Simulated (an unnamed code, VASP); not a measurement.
# SiS2: VASP beside the unnamed code, part 2 of 2

Aim: how closely do two programs agree when they are given the same cell, functional and k mesh? Of the first pair: The structure shown is the start of the unnamed-code relaxation below; VASP solves that cell, so the two are compared at the walk's first step.

VASP 6.6.1 and the unnamed code.

So far: Starting point; the unnamed code: relaxation, LDA; VASP: single point, LDA, start cell, pair 1.

## (3) VASP: single point, LDA, start cell, pair 1 (continued)

Level of this step: LDA; plane waves and PAW (S, Si) (VASP).

Numbers of over 12 decimals in the logs are rounded to 6 here.

Parts of OUTCAR (step 3):

```text
ion  position               nearest neighbor table
   1  0.000  0.000  0.368-   3 2.18   3 2.18
   2  0.500  0.500  0.274-   3 2.18   3 2.18
   3  0.000  0.500  0.321-   2 2.18   1 2.18   2 2.18   1 2.18

  LATTYP: Found a simple tetragonal cell.
 ALAT       =     3.4017510000
 C/A-ratio  =     8.6079195685

 Subroutine GETGRP returns: Found  8 space group operations
 (whereof  4 operations were pure point group operations)

The static configuration has the point symmetry C_2v.
 The point group associated with its full space group is D_2d.

 Found     10 irreducible k-points:

   k-points           NKPTS =     10   k-points in BZ     NKDIM =     10   number of bands    NBANDS=     14

   dimension x,y,z NGX =    24 NGY =   24 NGZ =  192
   dimension x,y,z NGXF=    48 NGYF=   48 NGZF=  384

   ENCUT  =  400.0 eV  29.40 Ry    5.42 a.u.   5.55  5.55 47.75*2*pi/ulx,y,z

   NELECT =      16.0000    total number of electrons

 k-points in reciprocal lattice and weights: Automatic mesh
   0.00000000  0.00000000  0.00000000       0.020
   0.14285714  0.00000000  0.00000000       0.082
   0.28571429  0.00000000  0.00000000       0.082
   0.42857143  0.00000000  0.00000000       0.082
   0.14285714  0.14285714  0.00000000       0.082
   0.28571429  0.14285714  0.00000000       0.163
   0.42857143  0.14285714  0.00000000       0.163
   0.28571429  0.28571429  0.00000000       0.082
   0.42857143  0.28571429  0.00000000       0.163
   0.42857143  0.42857143  0.00000000       0.082

 dipolmoment           0.000000      0.000000      0.000005 electrons x Angstroem

 average (electrostatic) potential at core
       1 -95.5794       2 -95.5794       3 -95.8386

 E-fermi :  -3.1209

 k-point     1 :       0.0000    0.0000    0.0000
  band No.  band energies     occupation
    ...
      4      -7.2881      2.00000
      5      -7.2881      2.00000
      6      -6.3477      2.00000
      7      -4.4591      2.00000
      8      -4.4591      2.00000
      9      -2.3541      0.00000
     10      -1.9374      0.00000
     11       0.9010      0.00000
     12       1.4565      0.00000
     13       1.8315      0.00000
    ...

 k-point     2 :       0.1429    0.0000    0.0000
  band No.  band energies     occupation
    ...
      4      -8.1875      2.00000
      5      -7.2002      2.00000
      6      -6.3549      2.00000
      7      -5.0653      2.00000
      8      -4.3713      2.00000
      9      -2.0493      0.00000
     10      -0.7295      0.00000
     11       1.0184      0.00000
     12       1.3587      0.00000
     13       1.9340      0.00000
    ...

 k-point     3 :       0.2857    0.0000    0.0000
  band No.  band energies     occupation
    ...
      4      -8.6248      2.00000
      5      -6.9884      2.00000
      6      -6.9088      2.00000
      7      -5.6579      2.00000
      8      -4.1557      2.00000
      9      -1.7948      0.00000
     10       0.0068      0.00000
     11       1.3543      0.00000
     12       1.4318      0.00000
     13       2.4747      0.00000
    ...

  Total       -2.1726525     -2.1726525     -1.9024372      0.0000000      0.0000000      0.0000000
  in kB      -10.2729481    -10.2729481     -8.9952894      0.0000000      0.0000000      0.0000000
  external PRESSURE =      -9.8470619 kB  Pullay stress =       0.0000000 kB

  energy-cutoff  :      400.00
  volume of cell :      338.85
      direct lattice vectors                 reciprocal lattice vectors
     3.401751000  0.000000000  0.000000000     0.293966254  0.000000000  0.000000000
     0.000000000  3.401751000  0.000000000     0.000000000  0.293966254  0.000000000
     0.000000000  0.000000000 29.281999000     0.000000000  0.000000000  0.034150674

 POSITION                                       TOTAL-FORCE (eV/Angst)
 -----------------------------------------------------------------------------------
      0.00000      0.00000     10.77549         0.000000      0.000000     -0.686686
      1.70087      1.70087      8.03449         0.000000      0.000000      0.686686
      0.00000      1.70087      9.40499         0.000000      0.000000      0.000000
 -----------------------------------------------------------------------------------
    total drift:                                0.000265      0.000300     -0.000102

  FREE ENERGIE OF THE ION-ELECTRON SYSTEM (eV)
  ---------------------------------------------------
  free  energy   TOTEN  =       -16.9364880472 eV

  energy  without entropy=      -16.9364880319  energy(sigma->0) =      -16.93648804

 vacuum level on the upper side and lower side of the slab         1.844         1.844

 total charge
# of ion       s       p       d       tot
------------------------------------------
    1        1.347   2.377   0.000   3.724
    2        1.347   2.377   0.000   3.724
    3        0.712   0.828   0.000   1.540
--------------------------------------------------
tot          3.406   5.583   0.000   8.988

[... 3 further parts left out ...]
```

## (4) Differences

Known differences besides the potentials themselves: the two LDA forms differ slightly; the unnamed code cuts the interaction across the vacuum, VASP repeats the sheet with a dipole correction (LDIPOL); the cutoff is 420 eV in the unnamed code and 400 eV in VASP; VASP's log shows a relativistic correction to its local exchange, the unnamed code's none. Total energies have different zeros and are not compared.

Forces (eV/Å; atoms numbered as in POSCAR):

```csv
atom,"unnamed code x, y, z","VASP x, y, z"
S1,"0.000, 0.000, -0.664","0.000, 0.000, -0.687"
S2,"0.000, 0.000, 0.664","0.000, 0.000, 0.687"
Si3,"0.000, 0.000, 0.000","0.000, 0.000, 0.000"
```

The forces differ by 11 meV/Å r.m.s., which is 3.3 % of the r.m.s. force of 0.324 eV/Å (both taken over all components). Where the cell holds vacuum, a pressure given here is an average over it and none of the material.

## (5) the unnamed code: relaxation, LDA

This run makes the geometry at which the two programs are then compared.

The structure compared here is the end of the unnamed-code relaxation.

This is the run of step 2 again, met here at its other cell.

## (6) VASP: single point, LDA, relaxed cell, pair 2

The same cell, functional (in two slightly different forms), mesh and smearing now go to VASP, with its own data sets.

The input, INCAR:

```
SYSTEM = SiS2
PREC = Accurate
ENCUT = 400
EDIFF = 1E-06
NELM = 120
ISMEAR = -1
SIGMA = 0.05
LREAL = .FALSE.
ALGO = Normal
GGA = CA
NBANDS = 14
LORBIT = 11
LWAVE = .FALSE.
LCHARG = .FALSE.
ISIF = 2
LDIPOL = .TRUE.
IDIPOL = 3
DIPOL = 0.5 0.5 0.321
LVHAR = .TRUE.
LASPH = .TRUE.
GGA_COMPAT = .FALSE.
EFERMI = MIDGAP
NELMDL = -8
```

The input, POSCAR:

```
SiS2
1.0
    3.3210259820      0.0000000000      0.0000000000
    0.0000000000      3.3210259820      0.0000000000
    0.0000000000      0.0000000000     29.2819991728
S Si
2 1
Direct
    0.0000000000      0.0000000000      0.3671662319
    0.5000000000      0.5000000000      0.2752069691
    0.0000000000      0.5000000000      0.3211866005
```

The input, KPOINTS:

```
Automatic mesh
0
Gamma
7 7 1
0 0 0
```

The projector-augmented-wave data sets are S and Si (LDA family, release 64).

Run with:

```bash
$ mpirun -np 1 vasp_std
```

The program printed:

```text
[... set-up lines as in an earlier step ...]
 entering main loop
       N       E                     dE             d eps       ncg     rms          rms(c)
DAV:   1     0.116581741832E+03    0.11658E+03   -0.41999E+03   280   0.630E+02
DAV:   2    -0.165086050939E+01   -0.11823E+03   -0.10788E+03   516   0.136E+02
DAV:   3    -0.170690450999E+02   -0.15418E+02   -0.15266E+02   346   0.631E+01
DAV:   4    -0.175324466953E+02   -0.46340E+00   -0.46219E+00   384   0.133E+01
[...]
DAV:  25    -0.170080973523E+02   -0.13621E-05   -0.37536E-08   296   0.103E-03    0.117E-03
DAV:  26    -0.170080989362E+02   -0.15838E-05   -0.35895E-08   272   0.721E-04    0.295E-04
DAV:  27    -0.170080991688E+02   -0.23258E-06   -0.64816E-09   302   0.344E-04
   1 F= -.17008099E+02 E0= -.17008099E+02  d E =-.198343E-07
```

Parts of OUTCAR (step 6):

```text
  Total       -0.0679805     -0.0679805     -0.0525592      0.0000000      0.0000000      0.0000000
  in kB       -0.3372483     -0.3372483     -0.2607439      0.0000000      0.0000000      0.0000000
  external PRESSURE =      -0.3117469 kB  Pullay stress =       0.0000000 kB

 POSITION                                       TOTAL-FORCE (eV/Angst)
 -----------------------------------------------------------------------------------
      0.00000      0.00000     10.75136         0.000000      0.000000     -0.011150
      1.66051      1.66051      8.05861         0.000000      0.000000      0.011150
      0.00000      1.66051      9.40499         0.000000      0.000000      0.000000
 -----------------------------------------------------------------------------------
    total drift:                                0.000000      0.000000      0.000044

  FREE ENERGIE OF THE ION-ELECTRON SYSTEM (eV)
  ---------------------------------------------------
  free  energy   TOTEN  =       -17.0080991688 eV

  energy  without entropy=      -17.0080991489  energy(sigma->0) =      -17.00809916

[... 1 part as in an earlier step ...]

[... 2 further parts left out ...]
[key lines of the parts left out:]
E-fermi :  -2.9260
```

## (7) Side by side

The two programs side by side:

```csv
quantity,unnamed code,VASP,difference
gap on the k mesh (eV),1.556,1.575,-0.020
```

The largest component of a force difference here is 26 meV/Å. A gap on the mesh is an upper bound, since the band edges may lie between its points. Where the cell holds vacuum, a pressure given here is an average over it and none of the material.

## (8) Results

- r.m.s. force difference (single point, LDA, start cell, pair 1): 3.3 % of the r.m.s. force
- r.m.s. force difference (single point, LDA, relaxed cell, pair 2): 12 meV/Å

What this shows: The r.m.s. force difference is 3.3 % of the r.m.s. force (single point, LDA, start cell, pair 1), beyond the 3 % picked in this series as the mark of a large difference. What causes the difference of the single point, LDA, relaxed cell, pair 2 pair stays open here. How closely two codes agree says nothing of how well the functional describes the real material.

[Lines on the potential files, build, host, timing and source positions are cut from VASP's logs without a mark.]

[Logs are printed without paths, hosts, clocks, repeated set-up lines and the standing remarks that a program may print on its own settings, such as how far it seeks lower states.]

[Hosts, paths, dates, database ids (printed as entryN), source tags and the programs' standing remarks are cut or masked in the printed files.]

[VASP runs that did not converge can be left out without a line of their own.]
